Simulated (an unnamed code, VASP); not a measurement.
## Ni3GeC in two plane-wave programs

One calculation is typed for both programs; each brings its own data sets. How far apart do they land? The cell is taken from a series of runs on this material, whose earlier steps may have relaxed, scaled, displaced or heated it; both programs get it as it stands.

Main program and level: unnamed code; plane waves, with VASP 6.6.1 beside it; PBEsol.

## 1. Starting point

The structure is cubic, space group Pm-3m (No. 221). The conventional cell has a = 3.724 Å, b = 3.724 Å, c = 3.724 Å, α = 90.00°, β = 90.00°, γ = 90.00°. Nearest to Ni lie 2 C at 1.86 Å and 8 Ni at 2.63 Å and 4 Ge at 2.63 Å. Ge has 12 Ni at 2.63 Å nearest. Nearest to C lie 6 Ni at 1.86 Å. Farther neighbours are not listed.

Coordinates:

```xyz
5
Lattice="3.7236 0.0000 0.0000 0.0000 3.7236 0.0000 0.0000 0.0000 3.7236" Properties=species:S:1:pos:R:3 pbc="T T T"
Ni    0.0000    1.8618    1.8618
Ni    1.8618    1.8618    0.0000
Ni    1.8618    0.0000    1.8618
Ge    0.0000    0.0000    0.0000
C     1.8618    1.8618    1.8618
```

## 2. VASP: zone-centre phonons, PBEsol

Second derivatives magnify differences that forces hide, and they need a tight electronic threshold.

Lines of VASP's logs that name or quote its potential files are left out.

Input file INCAR:

```
SYSTEM = Ni3GeC
PREC = Accurate
ENCUT = 600
EDIFF = 1E-08
NELM = 120
ISMEAR = 1
SIGMA = 0.2
LREAL = .FALSE.
ALGO = Normal
GGA = PS
NBANDS = 30
LASPH = .TRUE.
LORBIT = 11
LWAVE = .FALSE.
LCHARG = .FALSE.
ISIF = 2
IBRION = 8
GGA_COMPAT = .FALSE.
KPAR = 2
```

Input file POSCAR:

```
Ni3GeC
1.0
    3.7236458601      0.0000000000      0.0000000000
    0.0000000000      3.7236458601      0.0000000000
    0.0000000000      0.0000000000      3.7236458601
Ni Ge C
3 1 1
Direct
    0.0000000000      0.5000000000      0.5000000000
    0.5000000000      0.5000000000      0.0000000000
    0.5000000000      0.0000000000      0.5000000000
    0.0000000000      0.0000000000      0.0000000000
    0.5000000000      0.5000000000      0.5000000000
```

Input file KPOINTS:

```
Automatic mesh
0
Gamma
12 12 12
0 0 0
```

The projector-augmented-wave data sets are Ni, Ge_d and C (PBE family, release 64).

Run with:

```bash
> mpirun -np 2 vasp_std
```

Numbers of over 12 decimals in the logs are rounded to 6 here.

Output:

```text
[banner, memory and clock lines left out]
running    2 mpi-ranks, on    1 nodes
 distrk:  each k-point on    1 cores,    2 groups
 distr:  one band on    1 cores,    1 groups

 POSCAR found type information on POSCAR NiGeC
 POSCAR found :  3 types and       5 ions
|                                                                             |
|               ----> ADVICE to this user running VASP <----                  |
|                                                                             |
|     You enforced a specific xc type in the INCAR file but a different       |
|     [... a line on the potential file left out ...]
|     I HOPE YOU KNOW WHAT YOU ARE DOING!                                     |
|                                                                             |

 LDA part: xc-table for (Slater+PW92), standard interpolation
 POSCAR, INCAR and KPOINTS ok, starting setup
 FFT: planning ... GRIDC
 FFT: planning ... GRID_SOFT
 FFT: planning ... GRID
 WAVECAR not read
 entering main loop
       N       E                     dE             d eps       ncg     rms          rms(c)
DAV:   1     0.397451132793E+03    0.39745E+03   -0.24019E+04  5452   0.381E+03
DAV:   3    -0.358841352305E+02   -0.56284E+02   -0.54202E+02  5356   0.204E+02
DAV:   4    -0.388006017619E+02   -0.29165E+01   -0.28728E+01  5812   0.495E+01
DAV:   5    -0.388806241465E+02   -0.80022E-01   -0.79960E-01  5664   0.789E+00    0.274E+01
DAV:   6    -0.381221928921E+02    0.75843E+00   -0.62917E+01  6270   0.114E+02    0.210E+01
DAV:   7    -0.328117574176E+02    0.53104E+01   -0.20449E+01  5750   0.770E+01    0.614E+00
DAV:   8    -0.328403578209E+02   -0.28600E-01   -0.17537E+00  5686   0.870E+00    0.292E+00
DAV:   9    -0.328061467241E+02    0.34211E-01   -0.64908E-02  7370   0.322E+00    0.522E-01
DAV:  10    -0.328063153473E+02   -0.16862E-03   -0.14458E-02  5784   0.999E-01    0.223E-01
DAV:  11    -0.328063848320E+02   -0.69485E-04   -0.89165E-04  6716   0.285E-01    0.847E-02
DAV:  12    -0.328063505653E+02    0.34267E-04   -0.19206E-04  7098   0.236E-01    0.475E-02
DAV:  13    -0.328063472422E+02    0.33232E-05   -0.29121E-05  7284   0.801E-02    0.962E-03
DAV:  14    -0.328063452891E+02    0.19531E-05   -0.62189E-06  7876   0.311E-02    0.489E-03
DAV:  15    -0.328063450529E+02    0.23620E-06   -0.67609E-07  5812   0.787E-03    0.207E-03
DAV:  16    -0.328063450710E+02   -0.18144E-07   -0.11063E-07  7426   0.316E-03    0.767E-04
DAV:  17    -0.328063450434E+02    0.27604E-07   -0.11969E-08  3806   0.769E-04    0.203E-04
DAV:  18    -0.328063450467E+02   -0.32269E-08   -0.91390E-10  3054   0.271E-04
   1 F= -.32806345E+02 E0= -.32805031E+02  d E =-.394077E-02
 Linear response reoptimize wavefunctions to high precision
DAV:   1    -0.328063450450E+02    0.16607E-08   -0.25381E-10  3132   0.171E-04
DAV:   2    -0.328063450451E+02   -0.71850E-10   -0.59062E-11  2922   0.678E-05
 Linear response DOF=           4
 Linear response progress:
  Degree of freedom:   1/  4
       N       E                     dE             d eps       ncg     rms          rms(c)
RMM:   1    -0.195650491339E+00   -0.19565E+00   -0.11018E-01 25364   0.226E+00
RMM:   2    -0.186384039054E+00    0.92665E-02   -0.83581E-03 19585   0.835E-01    0.184E-01
RMM:   3    -0.186752083423E+00   -0.36804E-03   -0.89851E-04 22828   0.186E-01    0.106E-01
RMM:   4    -0.187162208853E+00   -0.41013E-03   -0.15956E-04 23440   0.858E-02    0.529E-02
RMM:   5    -0.187181209938E+00   -0.19001E-04   -0.61698E-05 19765   0.654E-02    0.296E-02
RMM:   6    -0.187236884754E+00   -0.55675E-04   -0.93969E-06 22080   0.251E-02    0.448E-03
RMM:   7    -0.187248216178E+00   -0.11331E-04   -0.12652E-06 21668   0.894E-03    0.277E-03
RMM:   8    -0.187255794619E+00   -0.75784E-05   -0.20584E-07 21446   0.445E-03    0.945E-04
RMM:   9    -0.187256646493E+00   -0.85187E-06   -0.61708E-08 23189   0.128E-03    0.212E-04
RMM:  10    -0.187256174631E+00    0.47186E-06   -0.12956E-09 24042   0.365E-04    0.772E-05
RMM:  11    -0.187255964589E+00    0.21004E-06   -0.27528E-09 23861   0.148E-04    0.239E-05
RMM:  12    -0.187255860784E+00    0.10380E-06   -0.81734E-10 24008   0.711E-05    0.824E-06
RMM:  13    -0.187255797641E+00    0.63143E-07    0.22192E-09 24866   0.495E-05    0.146E-06
RMM:  14    -0.187255811486E+00   -0.13845E-07    0.20564E-09 22837   0.446E-05    0.737E-07
RMM:  15    -0.187255812085E+00   -0.59869E-09   -0.22068E-09 18321   0.428E-05    0.322E-07
 first order change of Fermi-energy   0.14707E-02
 force on displaced ion       1 direction 1 : -20.433   0.000  -0.000
 Linear response progress:
  Degree of freedom:   2/  4
       N       E                     dE             d eps       ncg     rms          rms(c)
RMM:   1    -0.199656035349E+00   -0.19966E+00   -0.14705E-01 42888   0.213E+00
RMM:   2    -0.190549411467E+00    0.91066E-02   -0.73687E-03 35544   0.749E-01    0.186E-01
RMM:   3    -0.190643127062E+00   -0.93716E-04   -0.55791E-04 39475   0.154E-01    0.113E-01
RMM:   4    -0.191075250765E+00   -0.43212E-03   -0.21551E-04 40024   0.931E-02    0.220E-02
RMM:   5    -0.191083561767E+00   -0.83110E-05   -0.24533E-05 38187   0.429E-02    0.269E-02
RMM:   6    -0.191078294379E+00    0.52674E-05   -0.78537E-06 36308   0.236E-02    0.447E-03
RMM:   7    -0.191077342750E+00    0.95163E-06   -0.77301E-07 40435   0.653E-03    0.168E-03
RMM:   8    -0.191075122423E+00    0.22203E-05   -0.19171E-07 36809   0.293E-03    0.125E-03
RMM:   9    -0.191073641131E+00    0.14813E-05   -0.28672E-08 37850   0.128E-03    0.613E-04
RMM:  10    -0.191069108302E+00    0.45328E-05    0.13911E-08 37418   0.629E-04    0.258E-04
RMM:  11    -0.191065601509E+00    0.35068E-05   -0.63576E-09 41528   0.235E-04    0.424E-05
RMM:  12    -0.191065552645E+00    0.48863E-07    0.56187E-09 41237   0.125E-04    0.988E-06
RMM:  13    -0.191065496139E+00    0.56507E-07    0.29348E-09 44044   0.647E-05    0.340E-06
RMM:  14    -0.191065469479E+00    0.26660E-07    0.75406E-09 42749   0.482E-05    0.136E-06
RMM:  15    -0.191065468138E+00    0.13406E-08    0.65219E-09 37880   0.460E-05    0.490E-07
 first order change of Fermi-energy  -0.38272E-03
 force on displaced ion       1 direction 2 :   0.000   0.017   0.000
 Linear response progress:
  Degree of freedom:   3/  4
       N       E                     dE             d eps       ncg     rms          rms(c)
RMM:   1    -0.188255135250E+00   -0.18826E+00    0.71092E+00 13095   0.540E+01
RMM:   2    -0.194862366792E+00   -0.66072E-02   -0.12761E-02 22947   0.789E-01    0.506E-02
RMM:   3    -0.194908307448E+00   -0.45941E-04   -0.99490E-04 22762   0.222E-01    0.300E-02
RMM:   4    -0.194848282689E+00    0.60025E-04   -0.12685E-04 24384   0.856E-02    0.459E-03
RMM:   5    -0.194839513436E+00    0.87693E-05   -0.20448E-05 23488   0.343E-02    0.861E-03
RMM:   6    -0.194838219784E+00    0.12937E-05   -0.59366E-06 22617   0.190E-02    0.336E-03
RMM:   7    -0.194838053223E+00    0.16656E-06   -0.18310E-06 24723   0.766E-03    0.894E-04
RMM:   8    -0.194838984106E+00   -0.93088E-06   -0.53084E-07 23527   0.415E-03    0.531E-04
RMM:   9    -0.194841046148E+00   -0.20620E-05   -0.45797E-07 25195   0.208E-03    0.267E-04
RMM:  10    -0.194842510441E+00   -0.14643E-05   -0.30838E-07 26243   0.117E-03    0.113E-04
RMM:  11    -0.194843385925E+00   -0.87548E-06   -0.28317E-07 26104   0.717E-04    0.290E-05
RMM:  12    -0.194843702632E+00   -0.31671E-06   -0.21202E-07 26119   0.477E-04    0.639E-06
RMM:  13    -0.194843769843E+00   -0.67211E-07   -0.20512E-07 27808   0.330E-04    0.455E-06
RMM:  14    -0.194843812643E+00   -0.42800E-07   -0.12670E-07 25953   0.242E-04    0.347E-06
RMM:  15    -0.194843849123E+00   -0.36479E-07   -0.11572E-07 25929   0.186E-04    0.317E-06
RMM:  16    -0.194843871382E+00   -0.22259E-07   -0.62384E-08 26111   0.149E-04    0.284E-06
RMM:  17    -0.194843893195E+00   -0.21813E-07   -0.52459E-08 25829   0.122E-04    0.242E-06
RMM:  18    -0.194843984534E+00   -0.91339E-07   -0.35375E-08 27378   0.111E-04    0.376E-06
RMM:  19    -0.194843922661E+00    0.61873E-07   -0.25509E-08 24872   0.938E-05    0.124E-06
RMM:  20    -0.194843919516E+00    0.31453E-08   -0.14812E-08 22597   0.781E-05    0.199E-06
 first order change of Fermi-energy  -0.21741E-03
 force on displaced ion       4 direction 1 :  -3.489   0.000  -0.000
 Linear response progress:
  Degree of freedom:   4/  4
       N       E                     dE             d eps       ncg     rms          rms(c)
RMM:   1    -0.127553432998E+00   -0.12755E+00    0.12310E-01 26569   0.198E+00
RMM:   2    -0.122769998074E+00    0.47834E-02   -0.11747E-02 19830   0.882E-01    0.173E-01
RMM:   3    -0.123449348910E+00   -0.67935E-03   -0.23853E-03 22714   0.237E-01    0.853E-02
RMM:   4    -0.124112430623E+00   -0.66308E-03   -0.40843E-04 22354   0.111E-01    0.358E-02
RMM:   5    -0.124144807462E+00   -0.32377E-04   -0.65446E-05 21294   0.638E-02    0.348E-02
RMM:   6    -0.124177650278E+00   -0.32843E-04   -0.12722E-05 21441   0.284E-02    0.642E-03
RMM:   7    -0.124178646177E+00   -0.99590E-06   -0.97294E-07 22802   0.715E-03    0.109E-03
RMM:   8    -0.124183365471E+00   -0.47193E-05   -0.85527E-08 22820   0.256E-03    0.350E-04
RMM:   9    -0.124182289612E+00    0.10759E-05   -0.11785E-08 23475   0.845E-04    0.206E-04
RMM:  10    -0.124181483172E+00    0.80644E-06    0.85004E-09 22226   0.352E-04    0.802E-05
RMM:  11    -0.124181644595E+00   -0.16142E-06   -0.18410E-09 23457   0.149E-04    0.174E-05
RMM:  12    -0.124181607184E+00    0.37411E-07   -0.97713E-10 24158   0.735E-05    0.656E-06
RMM:  13    -0.124181627105E+00   -0.19921E-07   -0.19883E-09 23829   0.550E-05    0.200E-06
RMM:  14    -0.124181610639E+00    0.16467E-07    0.37332E-10 23091   0.502E-05    0.380E-07
RMM:  15    -0.124181612107E+00   -0.14688E-08   -0.50511E-09 20177   0.465E-05    0.202E-07
 first order change of Fermi-energy   0.23078E-03
 force on displaced ion       5 direction 1 : -15.137   0.000  -0.000
 Linear response finished
```

[end of part 1 of 3]

[Lines on the potential files, build, host, timing and source positions are cut from VASP's logs without a mark.]

[Logs are printed without paths, hosts, clocks, repeated set-up lines and the standing remarks that a program may print on its own settings, such as how far it seeks lower states.]

[Hosts, paths, dates, database ids (printed as entryN), source tags and the programs' standing remarks are cut or masked in the printed files.]

[VASP runs that did not converge can be left out without a line of their own.]
